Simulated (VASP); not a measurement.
# Si (Fd-3m) in VASP: further runs, part 2 of 2

VASP 6.6.1. The steps go on from the part before.

## (3) G0W0 quasiparticle levels, PBE

POSCAR

```
Si
1.0
    0.0000000000      2.7218511865      2.7218511865
    2.7218511865      0.0000000000      2.7218511865
    2.7218511865      2.7218511865      0.0000000000
Si
2
Direct
    0.5000000000      0.5000000000      0.5000000000
    0.7500000000      0.7500000000      0.7500000000
```

INCAR.step1

```
SYSTEM = Si
PREC = Accurate ; ENCUT = 450
EDIFF = 1E-8 ; ISMEAR = 0
SIGMA = 0.01 ; LREAL = .False.
LASPH = .True. ; NELM = 80
ALGO = Normal ; LWAVE = .True.
LCHARG = .False. ; GGA = PE
```

INCAR.step2

```
SYSTEM = Si
PREC = Accurate ; ENCUT = 450
EDIFF = 1E-8 ; ISMEAR = 0
SIGMA = 0.01 ; LREAL = .False.
LASPH = .True. ; NELM = 1
ALGO = Exact ; LWAVE = .True.
LCHARG = .False. ; GGA = PE
NBANDS = 245 ; LOPTICS = .True.
ISTART = 1
```

INCAR.step3

```
SYSTEM = Si
PREC = Accurate ; ENCUT = 450
EDIFF = 1E-8 ; ISMEAR = 0
SIGMA = 0.01 ; LREAL = .False.
LASPH = .True. ; ALGO = EVGW0
LWAVE = .False. ; LCHARG = .False.
GGA = PE ; NELMGW = 1
NBANDS = 245 ; ENCUTGW = 260
NOMEGA = 48 ; PRECFOCK = Fast
ISTART = 1 ; NBANDSGW = 12
```

KPOINTS

```
regular mesh
0
Gamma
  4 4 4
  0 0 0
```

Potentials or basis: VASP PAW PBE potentials, release 64 (Si_GW).

On the command line:

```bash
> cat potpaw_PBE.64/Si_GW/POTCAR > POTCAR
> cp INCAR.step1 INCAR
> mpirun -np 1 vasp_std > vasp.out
> cp INCAR.step2 INCAR
> mpirun -np 1 vasp_std > vasp.out
> cp INCAR.step3 INCAR
> mpirun -np 1 vasp_std > vasp.out
```

OUTCAR:

```text
SYSTEM = Si
   PREC = Accurate
   ENCUT = 450
   EDIFF = 1E-8
   ISMEAR = 0
   LREAL = .False.
   LASPH = .True.
   GGA = PE
   NELMGW = 1
   ENCUTGW = 260
   PRECFOCK = Fast
   ISTART = 1

 Found      8 irreducible k-points:

 Following reciprocal coordinates:
            Coordinates               Weight
  0.000000  0.000000  0.000000      1.000000
  0.250000  0.000000  0.000000      8.000000
  0.500000  0.000000  0.000000      4.000000
  0.250000  0.250000  0.000000      6.000000
  0.500000  0.250000  0.000000     24.000000
 -0.250000  0.250000  0.000000     12.000000
   k-points           NKPTS =      8   k-points in BZ     NKDIM =     64   number of bands    NBANDS=    245
   number of dos      NEDOS =    301   number of ions     NIONS =      2
   total plane-waves  NPLWV =  21952
   dimension x,y,z NGX =    28 NGY =   28 NGZ =   28
   dimension x,y,z NGXF=    56 NGYF=   56 NGZF=   56
   ions per type =               2
   NGX,Y,Z   is equivalent  to a cutoff of  12.09, 12.09, 12.09 a.u.
   NGXF,Y,Z  is equivalent  to a cutoff of  24.19, 24.19, 24.19 a.u.
 SYSTEM =  Si
   PREC   = accura    normal or accurate (medium, high low for compatibility)
   ISTART =      1    job   : 0-new  1-cont  2-samecut
   ICHARG =      0    charge: 1-file 2-atom 10-const
   ISPIN  =      1    spin polarized calculation?
   LNONCOLLINEAR =      F non collinear calculations
   LSORBIT =      F    spin-orbit coupling
   LASPH  =      T    aspherical Exc in radial PAW
   ENCUT  =  450.0 eV  33.07 Ry    5.75 a.u.   6.66  6.66  6.66*2*pi/ulx,y,z
   NELM   =     60;   NELMIN=  2; NELMDL=  0     # of ELM steps
   EDIFF  = 0.1E-07   stopping-criterion for ELM
   LREAL  =      F    real-space projection
[... 17 lines left out ...]
     AMIX     =   0.40;   BMIX     =  1.00
     AMIX_MAG =   1.60;   BMIX_MAG =  1.00
  volume/ion in A,a.u.               =      20.16       136.08
  Fermi-wavevector in a.u.,A,eV,Ry     =   0.954766  1.804247 12.402783  0.911579
  Thomas-Fermi vector in A             =   2.083543
   LORBIT       =      0    0 simple, 1 ext, 2 COOP (PROOUT), +10 PAW based schemes
   GGA     = PE    functional components
   LHFCALC =     T    Hartree Fock is set to
   PRECFOCK=fast      Normal, Fast or Accurate (Low or Medium for compatibility)
   ENCUT4O =  -1.0   cutoff for four orbital integrals eV
   NKREDX  =     1    reduce k-point grid by
   NKREDY  =     1    reduce k-point grid by
   NKREDZ  =     1    reduce k-point grid by
   AEXX    =    1.0000 exact exchange contribution
   HFSCREEN=    0.0000 screening length (either q_TF or 0.3 A-1)
   HFSCREENC=   0.0000 screening length for correlation (either q_TF or 0.3 A-1)
   ENCUTFOCK=  -1.0 apply spherical cutoff to Coloumb kernel
   IVDW    =     0    specifies the selected vdW correction
   LEPSILON=     F    determine dielectric tensor
   LRPA    =     F    only Hartree local field effects (RPA)
   LRPAFORCE           =     F    calculate RPA forces
   ENCUTGW             = 260.0    cutoff for response function in eV
   ENCUTGWSOFT         = 208.0    soft cutoff for Coulomb kernel in GW response function in eV
   ENCUTLF             =  -1.0    cutoff for local field effects
   NELMGW              =     1    number of iterations in solving QP/BSE equation
   NELMHF              =     1    number of iterations in the inner HF iteration
   NKREDLFX            =     1    NKREDLFY  =   1   NKREDLFZ  =   1
 non-spin polarized calculation
 Gauss-broadening in eV      SIGMA  =   0.01
  energy-cutoff  :      450.00
  volume of cell :       40.33
 maximum number of plane-waves:       893
 NGX is ok and might be reduce to    28
  NGX = 16; NGY = 16; NGZ = 16
   NGX = 13   NGY = 13   NGZ = 13
 maximum number of plane-waves:       392

 QP shifts <psi_nk| G(iteration)W_0 |psi_nk>: iteration 1
 for sc-GW calculations column KS-energies equals QP-energies in previous step
 and V_xc(KS)=  KS-energies - (<T + V_ion + V_H > + <T+V_H+V_ion>^1  + <V_x>^1)

 k-point   1 :       0.0000    0.0000    0.0000
  band No.  KS-energies  QP-energies   sigma(KS)   V_xc(KS)     V^pw_x(r,r')   Z            occupation Imag(sigma)

      1      -6.4847      -7.0580     -11.2888     -10.4406     -17.4669       0.6761       2.0000       0.8991
      2       5.4367       4.8004     -12.2365     -11.4016     -13.0150       0.7620       2.0000      -0.1394
      3       5.4367       4.8004     -12.2365     -11.4016     -13.0150       0.7620       2.0000      -0.1394
      4       5.4367       4.8004     -12.2365     -11.4016     -13.0150       0.7620       2.0000      -0.1394
      5       7.9779       8.0325     -10.0123     -10.0847      -5.5644       0.7532       0.0000      -0.2190
      6       7.9779       8.0325     -10.0123     -10.0847      -5.5644       0.7532       0.0000      -0.2190
      7       7.9779       8.0325     -10.0123     -10.0847      -5.5644       0.7532       0.0000      -0.2190
      8       8.7173       8.8704     -10.8427     -11.0474      -5.8596       0.7482       0.0000      -0.2608
      9      13.1363      13.2402      -9.8501      -9.9890      -4.1863       0.7481       0.0000      -0.3175
     10      13.1363      13.2402      -9.8501      -9.9890      -4.1863       0.7481       0.0000      -0.3175
     11      13.3639      13.0668      -8.0921      -7.7060      -2.5880       0.7694       0.0000      -0.3659
     12      16.6395      16.4172      -8.5990      -8.3080      -2.2329       0.7637       0.0000      -0.6534
[... 68 lines left out ...]
      1      -4.4531      -5.0504     -11.5462     -10.6815     -16.8205       0.6907       2.0000       0.5959
      2      -0.0364      -0.6512     -11.7929     -10.9205     -14.8789       0.7047       2.0000       0.0242
      3       1.6994       1.0448     -10.9742     -10.0795     -12.9227       0.7317       2.0000      -0.0703
      4       4.1115       3.4604     -11.9019     -11.0339     -13.0714       0.7501       2.0000      -0.1313
      5       7.8658       7.8754      -9.5811      -9.5938      -5.0708       0.7586       0.0000      -0.2107
      6      10.1937      10.2724     -10.0670     -10.1740      -4.7947       0.7350       0.0000      -0.2728
      7      10.5504      10.5098     -10.3109     -10.2562      -5.3344       0.7417       0.0000      -0.2487
      8      11.5350      11.5559      -9.9509      -9.9794      -4.3321       0.7332       0.0000      -0.3127
      9      11.8712      11.8694      -9.4932      -9.4908      -4.2064       0.7451       0.0000      -0.2908
     10      15.0218      15.0058     -10.0305     -10.0087      -3.5165       0.7325       0.0000      -0.5691
     11      18.0034      17.8650      -9.0743      -8.8858      -2.6175       0.7344       0.0000      -0.6734
     12      18.5609      18.6323     -10.5832     -10.6797      -3.4787       0.7393       0.0000      -0.8737

 [... further k-points ...]
```

OUTCAR.step1:

```text
SYSTEM = Si
   PREC = Accurate
   ENCUT = 450
   EDIFF = 1E-8
   ISMEAR = 0
   LREAL = .False.
   LASPH = .True.
[... 177 lines left out ...]
      2.72185      2.72185      2.72185        -0.000000      0.000000     -0.000000
      4.08278      4.08278      4.08278         0.000000     -0.000000      0.000000
 -----------------------------------------------------------------------------------
    total drift:                                0.000000      0.000000     -0.000000

  FREE ENERGIE OF THE ION-ELECTRON SYSTEM (eV)
  ---------------------------------------------------
  free  energy   TOTEN  =       -10.6554443785 eV

  energy  without entropy=      -10.6554443785  energy(sigma->0) =      -10.65544438
```

It took 2.8 min on 1 thread of Intel Xeon Platinum 8488C (Sapphire Rapids), shared host; peak memory 0.62 GiB.

These settings aren't checked as converged: the numbers below hold their error.

What came out:

```
Band gap on the k mesh, mean-field level : 0.71 eV, indirect (least direct gap 2.54 eV)
Quasiparticle gap                        : 1.26 eV
Least direct quasiparticle gap           : 3.23 eV
```

Caveat: the k mesh is coarse (spacing up to 0.50 Å⁻¹), so the values aren't converged; bands, screening cutoff and mesh are small and nothing is extrapolated, so the quasiparticle values aren't converged.

## (4) G0W0 quasiparticle levels, PBE

POSCAR is that of step 3.

INCAR.step1 is that of step 3.

Changes to INCAR.step2 since step 3:

```diff
@@ -7,3 +7,3 @@
 LCHARG = .False. ; GGA = PE
-NBANDS = 245 ; LOPTICS = .True.
+NBANDS = 28 ; LOPTICS = .True.
 ISTART = 1
```

Changes to INCAR.step3 since step 3:

```diff
@@ -7,3 +7,3 @@
 GGA = PE ; NELMGW = 1
-NBANDS = 245 ; ENCUTGW = 260
+NBANDS = 28 ; ENCUTGW = 100
 NOMEGA = 48 ; PRECFOCK = Fast
```

KPOINTS

```
regular mesh
0
Gamma
  2 2 2
  0 0 0
```

Potentials or basis: VASP PAW PBE potentials, release 64 (Si_GW).

On the command line:

```bash
> cat potpaw_PBE.64/Si_GW/POTCAR > POTCAR
> cp INCAR.step1 INCAR
> mpirun -np 1 vasp_std > vasp.out
> cp INCAR.step2 INCAR
> mpirun -np 1 vasp_std > vasp.out
> cp INCAR.step3 INCAR
> mpirun -np 1 vasp_std > vasp.out
```

OUTCAR:

```text
SYSTEM = Si
   PREC = Accurate
   ENCUT = 450
   EDIFF = 1E-8
   ISMEAR = 0
   LREAL = .False.
   LASPH = .True.
   GGA = PE
   NELMGW = 1
   ENCUTGW = 100
   PRECFOCK = Fast
   ISTART = 1

 Found      3 irreducible k-points:

 Following reciprocal coordinates:
            Coordinates               Weight
  0.000000  0.000000  0.000000      1.000000
  0.500000  0.000000  0.000000      4.000000
  0.500000  0.500000  0.000000      3.000000
   k-points           NKPTS =      3   k-points in BZ     NKDIM =      8   number of bands    NBANDS=     28
   number of dos      NEDOS =    301   number of ions     NIONS =      2
   total plane-waves  NPLWV =  21952
   dimension x,y,z NGX =    28 NGY =   28 NGZ =   28
   dimension x,y,z NGXF=    56 NGYF=   56 NGZF=   56
   ions per type =               2
   NGX,Y,Z   is equivalent  to a cutoff of  12.09, 12.09, 12.09 a.u.
   NGXF,Y,Z  is equivalent  to a cutoff of  24.19, 24.19, 24.19 a.u.
 SYSTEM =  Si
   PREC   = accura    normal or accurate (medium, high low for compatibility)
[... 54 lines left out ...]
 non-spin polarized calculation
 Gauss-broadening in eV      SIGMA  =   0.01
  energy-cutoff  :      450.00
  volume of cell :       40.33
 maximum number of plane-waves:       893
 NGX is ok and might be reduce to    28
  NGX = 16; NGY = 16; NGZ = 16
   NGX = 13   NGY = 13   NGZ = 13
 maximum number of plane-waves:        92
 NGX is ok and might be reduce to    14

 QP shifts <psi_nk| G(iteration)W_0 |psi_nk>: iteration 1
 for sc-GW calculations column KS-energies equals QP-energies in previous step
 and V_xc(KS)=  KS-energies - (<T + V_ion + V_H > + <T+V_H+V_ion>^1  + <V_x>^1)

 k-point   1 :       0.0000    0.0000    0.0000
  band No.  KS-energies  QP-energies   sigma(KS)   V_xc(KS)     V^pw_x(r,r')   Z            occupation Imag(sigma)

      1      -6.2725      -6.4794     -10.7072     -10.4087     -17.2738       0.6932       2.0000       1.1649
      2       5.6968       5.5205     -11.6976     -11.4818     -14.3808       0.8174       2.0000       0.1064
      3       5.6968       5.5205     -11.6976     -11.4818     -14.3808       0.8174       2.0000       0.1064
      4       5.6968       5.5205     -11.6976     -11.4818     -14.3808       0.8174       2.0000       0.1064
      5       8.1354       8.6499      -9.3724     -10.0171      -4.8552       0.7979       0.0000      -0.0746
      6       8.1354       8.6499      -9.3724     -10.0171      -4.8552       0.7979       0.0000      -0.0746
      7       8.1354       8.6499      -9.3724     -10.0171      -4.8552       0.7979       0.0000      -0.0746
      8       8.9972       9.7778     -10.0489     -10.9885      -4.9775       0.8308       0.0000      -0.1851
      9      13.2718      14.1478      -8.8828      -9.9727      -4.0648       0.8038       0.0000      -0.1490
     10      13.2718      14.1478      -8.8828      -9.9727      -4.0648       0.8038       0.0000      -0.1490
     11      13.6255      13.5140      -7.4793      -7.3402      -2.2882       0.8015       0.0000      -0.2902
     12      16.7631      16.9000      -7.8959      -8.0598      -1.9911       0.8358       0.0000      -0.6357
[... 20 lines left out ...]
      1      -2.1328      -2.4959     -11.3185     -10.8627     -15.9501       0.7966       2.0000       0.5811
      2      -2.1328      -2.4959     -11.3185     -10.8627     -15.9501       0.7966       2.0000       0.5811
      3       2.7985       2.5588     -10.9379     -10.6415     -13.9771       0.8089       2.0000       0.1804
      4       2.7985       2.5588     -10.9379     -10.6415     -13.9771       0.8089       2.0000       0.1804
      5       6.3092       6.5552      -8.4742      -8.7752      -4.1735       0.8174       0.0000      -0.0508
      6       6.3092       6.5552      -8.4742      -8.7752      -4.1735       0.8174       0.0000      -0.0508
      7      15.6871      16.5604      -9.5836     -10.6978      -3.6973       0.7838       0.0000      -0.4541
      8      15.6871      16.5604      -9.5836     -10.6978      -3.6973       0.7838       0.0000      -0.4541
      9      16.6154      17.4319      -9.5219     -10.5164      -4.2411       0.8210       0.0000      -0.4000
     10      16.6154      17.4319      -9.5219     -10.5164      -4.2411       0.8210       0.0000      -0.4000
     11      18.0566      18.9862      -8.9779     -10.0885      -3.3436       0.8371       0.0000      -0.6154
     12      18.0566      18.9862      -8.9779     -10.0885      -3.3436       0.8371       0.0000      -0.6154
```

OUTCAR.step1:

```text
SYSTEM = Si
   PREC = Accurate
   ENCUT = 450
   EDIFF = 1E-8
   ISMEAR = 0
   LREAL = .False.
   LASPH = .True.
[... 139 lines left out ...]
      2.72185      2.72185      2.72185         0.000000      0.000000     -0.000000
      4.08278      4.08278      4.08278        -0.000000     -0.000000      0.000000
 -----------------------------------------------------------------------------------
    total drift:                                0.000000      0.000000     -0.000000

  FREE ENERGIE OF THE ION-ELECTRON SYSTEM (eV)
  ---------------------------------------------------
  free  energy   TOTEN  =        -8.3002227667 eV

  energy  without entropy=       -8.3002227667  energy(sigma->0) =       -8.30022277
```

OUTCAR.step2:

```text
SYSTEM = Si
   PREC = Accurate
   ENCUT = 450
   EDIFF = 1E-8
[... 499 lines left out ...]
  --------------------------------------------------------------------------------------------------------------
     0.00000    59.15299    59.15299    59.15299     0.00000     0.00000     0.00000
     0.55692    61.38601    61.38601    61.38601     0.00000     0.00000     0.00000
     1.11383    69.49078    69.49078    69.49078     0.00000     0.00000     0.00000
     1.67075    90.38975    90.38975    90.38975     0.00000     0.00000     0.00000
     2.22766   169.99985   169.99985   169.99985     0.00000    -0.00000     0.00000
     2.78458  -145.27804  -145.27804  -145.27804    -0.00000     0.00000     0.00000
[... 92 lines left out ...]
    54.57775     0.79876     0.79876     0.79876    -0.00000    -0.00000     0.00000
    55.13467     0.80287     0.80287     0.80287    -0.00000    -0.00000     0.00000
```

Run time: 11 s. Hardware: 1 thread of Intel Xeon Platinum 8488C (Sapphire Rapids), shared host; peak memory 0.23 GiB.

These settings aren't checked as converged: the numbers below hold their error.

Results:

```yaml
Band_gap_on_the_k_mesh_mean-field_level: 0.61 eV, indirect (least direct gap 2.44 eV)
Quasiparticle_gap: 1.03 eV
Least_direct_quasiparticle_gap: 3.13 eV
```

Caveat: the k mesh is coarse (spacing up to 1.00 Å⁻¹), so the values aren't converged; bands, screening cutoff and mesh are small and nothing is extrapolated, so the quasiparticle values aren't converged.

## (5) For comparison

An earlier run on the cell as given: functional PBE; potentials or basis VASP PAW PBE potentials, release 64 (Si); cutoff 520 eV; k mesh 8 × 8 × 8; occupations fermi-dirac, width 0.05 eV; no spin polarisation.

* Pressure: 1.3 GPa
* Band gap on the k mesh: 0.63 eV, indirect (least direct gap 2.56 eV)
